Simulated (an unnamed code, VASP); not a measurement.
# Sc (hcp) in two plane-wave programs

Wanted: the spread between two codes on one cell, functional and k mesh. The cell is taken from a series of runs on this material, whose earlier steps may have relaxed, scaled, displaced or heated it; both programs get it as it stands.

Calculated with the unnamed code; plane waves, with VASP 6.6.1 beside it; r2SCAN0.

**1. The starting structure**

It takes space group P6_3/mmc (No. 194, hexagonal). Conventional cell: a = 3.328 Å, b = 3.328 Å, c = 5.193 Å, α = 90.00°, β = 90.00°, γ = 120.00°. Sc has 12 Sc at 3.23 to 3.33 Å nearest.

**2. VASP: single point, r2SCAN0**

A single point takes one fixed geometry, so differences don't come from the geometry; what else differs is listed under the comparison.

Lines of VASP's logs that name or quote its potential files are left out.

The run reads the wave functions of an earlier VASP run, which isn't shown here.

File INCAR:

```
SYSTEM = Sc
PREC = Accurate
ENCUT = 400
EDIFF = 1E-06
NELM = 100
ISMEAR = -1
SIGMA = 0.05
LREAL = .FALSE.
ALGO = Normal
LHFCALC = .TRUE.
AEXX = 0.25
METAGGA = R2SCAN
LASPH = .TRUE.
NBANDS = 17
PRECFOCK = Fast
LORBIT = 11
LWAVE = .FALSE.
LCHARG = .FALSE.
KPAR = 8
ISIF = 2
```

File POSCAR:

```
Sc
1.0
    3.3283519970      0.0000000000      0.0000000000
   -1.6641759985      2.8824373821      0.0000000000
    0.0000000000      0.0000000000      5.1931018232
Sc
2
Direct
    0.3333333333      0.6666666667      0.2500000000
    0.6666666667      0.3333333333      0.7500000000
```

File KPOINTS:

```
Automatic mesh
0
Gamma
8 8 5
0 0 0
```

PAW data sets: Sc_sv (PBE family, release 64).

On the command line:

```console
$ mpirun -np 8 vasp_std
```

Numbers of over 12 decimals in the logs are rounded to 6 here.

Output:

```text
[banner, memory and clock lines left out]
running    8 mpi-ranks, on    1 nodes
 distrk:  each k-point on    1 cores,    8 groups
 distr:  one band on    1 cores,    1 groups

 POSCAR found type information on POSCAR Sc
 POSCAR found :  1 types and       2 ions
|                                                                             |
|           W    W    AA    RRRRR   N    N  II  N    N   GGGG   !!!           |
|           W    W   A  A   R    R  NN   N  II  NN   N  G    G  !!!           |
|           W    W  A    A  R    R  N N  N  II  N N  N  G       !!!           |
|           W WW W  AAAAAA  RRRRR   N  N N  II  N  N N  G  GGG   !            |
|           WW  WW  A    A  R   R   N   NN  II  N   NN  G    G                |
|           W    W  A    A  R    R  N    N  II  N    N   GGGG   !!!           |
|                                                                             |
|     For optimal performance we recommend to set                             |
|       NCORE = 2 up to number-of-cores-per-socket                            |
|     NCORE specifies how many cores store one orbital (NPAR=cpu/NCORE).      |
|     This setting can greatly improve the performance of VASP for DFT.       |
|     The default, NCORE=1 might be grossly inefficient on modern             |
|     multi-core architectures or massively parallel machines. Do your        |
|     Unfortunately you need to use the default for GW and RPA                |
|     calculations (for HF NCORE is supported but not extensively tested      |
|     yet).                                                                   |
|                                                                             |

|                                                                             |
|               ----> ADVICE to this user running VASP <----                  |
|                                                                             |
|     You enforced a specific xc type in the INCAR file but a different       |
|     [... a line on the potential file left out ...]
|     I HOPE YOU KNOW WHAT YOU ARE DOING!                                     |
|                                                                             |

 LDA part: xc-table for (None), standard interpolation
 found WAVECAR, reading the header
 POSCAR, INCAR and KPOINTS ok, starting setup
 FFT: planning ... GRIDC
 FFT: planning ... GRID_SOFT
 FFT: planning ... GRID
 reading WAVECAR
 the WAVECAR file was read successfully
 initial charge from wavefunction
 entering main loop
       N       E                     dE             d eps       ncg     rms          rms(c)
DAV:   1    -0.242278976345E+02   -0.24228E+02   -0.29396E+00  1310   0.170E+01    0.236E+00
DAV:   2    -0.242772586247E+02   -0.49361E-01   -0.15983E-01  1351   0.369E+00    0.137E+00
DAV:   3    -0.242604443327E+02    0.16814E-01   -0.58076E-02  1309   0.279E+00    0.606E-01
DAV:   4    -0.242577090920E+02    0.27352E-02   -0.24907E-02  1315   0.154E+00    0.272E-01
DAV:   5    -0.242584385565E+02   -0.72946E-03   -0.87160E-03  1382   0.651E-01    0.151E-01
DAV:   6    -0.242590233310E+02   -0.58477E-03   -0.34462E-03  1670   0.260E-01    0.914E-02
DAV:   7    -0.242593625017E+02   -0.33917E-03   -0.16343E-03  1836   0.102E-01    0.568E-02
DAV:   8    -0.242595676315E+02   -0.20513E-03   -0.84888E-04  1871   0.595E-02    0.360E-02
DAV:   9    -0.242596973451E+02   -0.12971E-03   -0.45289E-04  1436   0.377E-02    0.239E-02
DAV:  10    -0.242597847885E+02   -0.87443E-04   -0.24660E-04  1482   0.285E-02    0.166E-02
DAV:  11    -0.242598519324E+02   -0.67144E-04   -0.13377E-04  1394   0.217E-02    0.128E-02
DAV:  12    -0.242599171589E+02   -0.65227E-04   -0.73605E-05  1194   0.185E-02    0.110E-02
DAV:  13    -0.242600053019E+02   -0.88143E-04   -0.42214E-05  1108   0.180E-02    0.111E-02
DAV:  14    -0.242601702858E+02   -0.16498E-03   -0.28459E-05  1162   0.218E-02    0.132E-02
DAV:  15    -0.242605312914E+02   -0.36101E-03   -0.29591E-05  1389   0.269E-02    0.172E-02
DAV:  16    -0.242610726389E+02   -0.54135E-03   -0.43140E-05  1428   0.321E-02    0.183E-02
DAV:  17    -0.242613133358E+02   -0.24070E-03   -0.32174E-05  1444   0.325E-02    0.149E-02
DAV:  18    -0.242613549326E+02   -0.41597E-04   -0.98947E-06  1331   0.231E-02    0.111E-02
DAV:  19    -0.242613663920E+02   -0.11459E-04   -0.35740E-06  1098   0.159E-02    0.792E-03
DAV:  20    -0.242613699656E+02   -0.35736E-05   -0.12845E-06   814   0.122E-02    0.574E-03
DAV:  21    -0.242613712544E+02   -0.12888E-05   -0.64585E-07   656   0.878E-03    0.345E-03
DAV:  22    -0.242613718293E+02   -0.57485E-06   -0.29042E-07   654   0.764E-03
   1 F= -.24261372E+02 E0= -.24259497E+02  d E =-.374905E-02
```

OUTCAR, selected parts (step 2):

```text
ion  position               nearest neighbor table
   1  0.333  0.667  0.250-   2 3.23   2 3.23   2 3.23   2 3.23   2 3.23   2 3.23
   2  0.667  0.333  0.750-   1 3.23   1 3.23   1 3.23   1 3.23   1 3.23   1 3.23

  LATTYP: Found a hexagonal cell.
 ALAT       =     3.3283519970
 C/A-ratio  =     1.5602622042

 Subroutine GETGRP returns: Found 24 space group operations
 (whereof 12 operations were pure point group operations)

The static configuration has the point symmetry D_3d.
 The point group associated with its full space group is D_6h.

 Found     30 irreducible k-points:

   k-points           NKPTS =     30   k-points in BZ     NKDIM =    320   number of bands    NBANDS=     17

   dimension x,y,z NGX =    24 NGY =   24 NGZ =   36
   dimension x,y,z NGXF=    48 NGYF=   48 NGZF=   72

   ENCUT  =  400.0 eV  29.40 Ry    5.42 a.u.   5.43  5.43  8.47*2*pi/ulx,y,z

   NELECT =      22.0000    total number of electrons

 k-points in reciprocal lattice and weights: Automatic mesh
   0.00000000  0.00000000  0.00000000       0.003
   0.12500000 -0.00000000  0.00000000       0.019
   0.25000000 -0.00000000  0.00000000       0.019
   0.37500000 -0.00000000  0.00000000       0.019
   0.50000000 -0.00000000  0.00000000       0.009
   0.12500000  0.12500000  0.00000000       0.019
   0.25000000  0.12500000  0.00000000       0.038
   0.37500000  0.12500000  0.00000000       0.038
   0.25000000  0.25000000  0.00000000       0.019
[...]
0.25000000  0.25000000  0.40000000       0.038
   0.37500000  0.25000000  0.40000000       0.038

  exchange ACFDT corr.  =         0.00000000  see jH, gK, PRB 81, 115126

 average (electrostatic) potential at core
       1 -44.9586       2 -44.9586

 E-fermi :   3.6911

 k-point     1 :       0.0000    0.0000    0.0000
  band No.  band energies     occupation
    ...
      6     -28.1688      2.00000
      7     -28.1688      2.00000
      8     -28.1298      2.00000
      9      -3.1937      2.00000
     10       1.4324      2.00000
     11       4.0053      0.00373
     12       6.5641      0.00000
     13       6.5642      0.00000
     14       6.8692      0.00000
     15       7.0809      0.00000
    ...

 k-point     2 :       0.1250   -0.0000    0.0000
  band No.  band energies     occupation
    ...
      7     -28.1735      2.00000
      8     -28.1395      2.00000
      9      -2.8021      2.00000
     10       1.7447      2.00000
     11       3.4209      1.99104
     12       5.9493      0.00000
     13       6.7961      0.00000
     14       6.8278      0.00000
     15       7.1181      0.00000
     16       7.1901      0.00000
    ...

 k-point     3 :       0.2500   -0.0000    0.0000
  band No.  band energies     occupation
    ...
      7     -28.1866      2.00000
      8     -28.1684      2.00000
      9      -1.7027      2.00000
     10       2.4238      2.00000
     11       2.9743      2.00000
     12       4.8862      0.00000
     13       6.3289      0.00000
     14       6.5596      0.00000
     15       6.7351      0.00000
     16       7.5665      0.00000
    ...

  Total        0.3263971      0.3263971      0.7131604      0.0000000      0.0000000      0.0000000
  in kB       10.4964114     10.4964114     22.9341081      0.0000000      0.0000000      0.0000000
  external PRESSURE =      14.6423103 kB  Pullay stress =       0.0000000 kB

  energy-cutoff  :      400.00
  volume of cell :       49.82
      direct lattice vectors                 reciprocal lattice vectors
     3.328351997  0.000000000  0.000000000     0.300448991  0.173464306  0.000000000
    -1.664175998  2.882437382  0.000000000     0.000000000  0.346928612  0.000000000
     0.000000000  0.000000000  5.193101823     0.000000000  0.000000000  0.192563141

 POSITION                                       TOTAL-FORCE (eV/Angst)
 -----------------------------------------------------------------------------------
     -0.00000      1.92162      1.29828        -0.000000     -0.000000     -0.000000
      1.66418      0.96081      3.89483         0.000000      0.000000      0.000000
 -----------------------------------------------------------------------------------
    total drift:                                0.000000      0.000000      0.000000

  FREE ENERGIE OF THE ION-ELECTRON SYSTEM (eV)
  ---------------------------------------------------
  free  energy   TOTEN  =       -24.2613718293 eV

  energy  without entropy=      -24.2576227755  energy(sigma->0) =      -24.25949730

 total charge
# of ion       s       p       d       tot
------------------------------------------
    1        2.268   6.143   0.843   9.254
    2        2.268   6.143   0.843   9.254
--------------------------------------------------
tot          4.536  12.287   1.686  18.509

[... 3 further parts left out ...]
```

The k-mesh is coarse for a metal.

The run ends at a pressure of 1.46 GPa.

(Continued in part 2 of 2.)

[Lines on the potential files, build, host, timing and source positions are cut from VASP's logs without a mark.]

[Logs are printed without paths, hosts, clocks, repeated set-up lines and the standing remarks that a program may print on its own settings, such as how far it seeks lower states.]

[Hosts, paths, dates, database ids (printed as entryN), source tags and the programs' standing remarks are cut or masked in the printed files.]

[VASP runs that did not converge can be left out without a line of their own.]
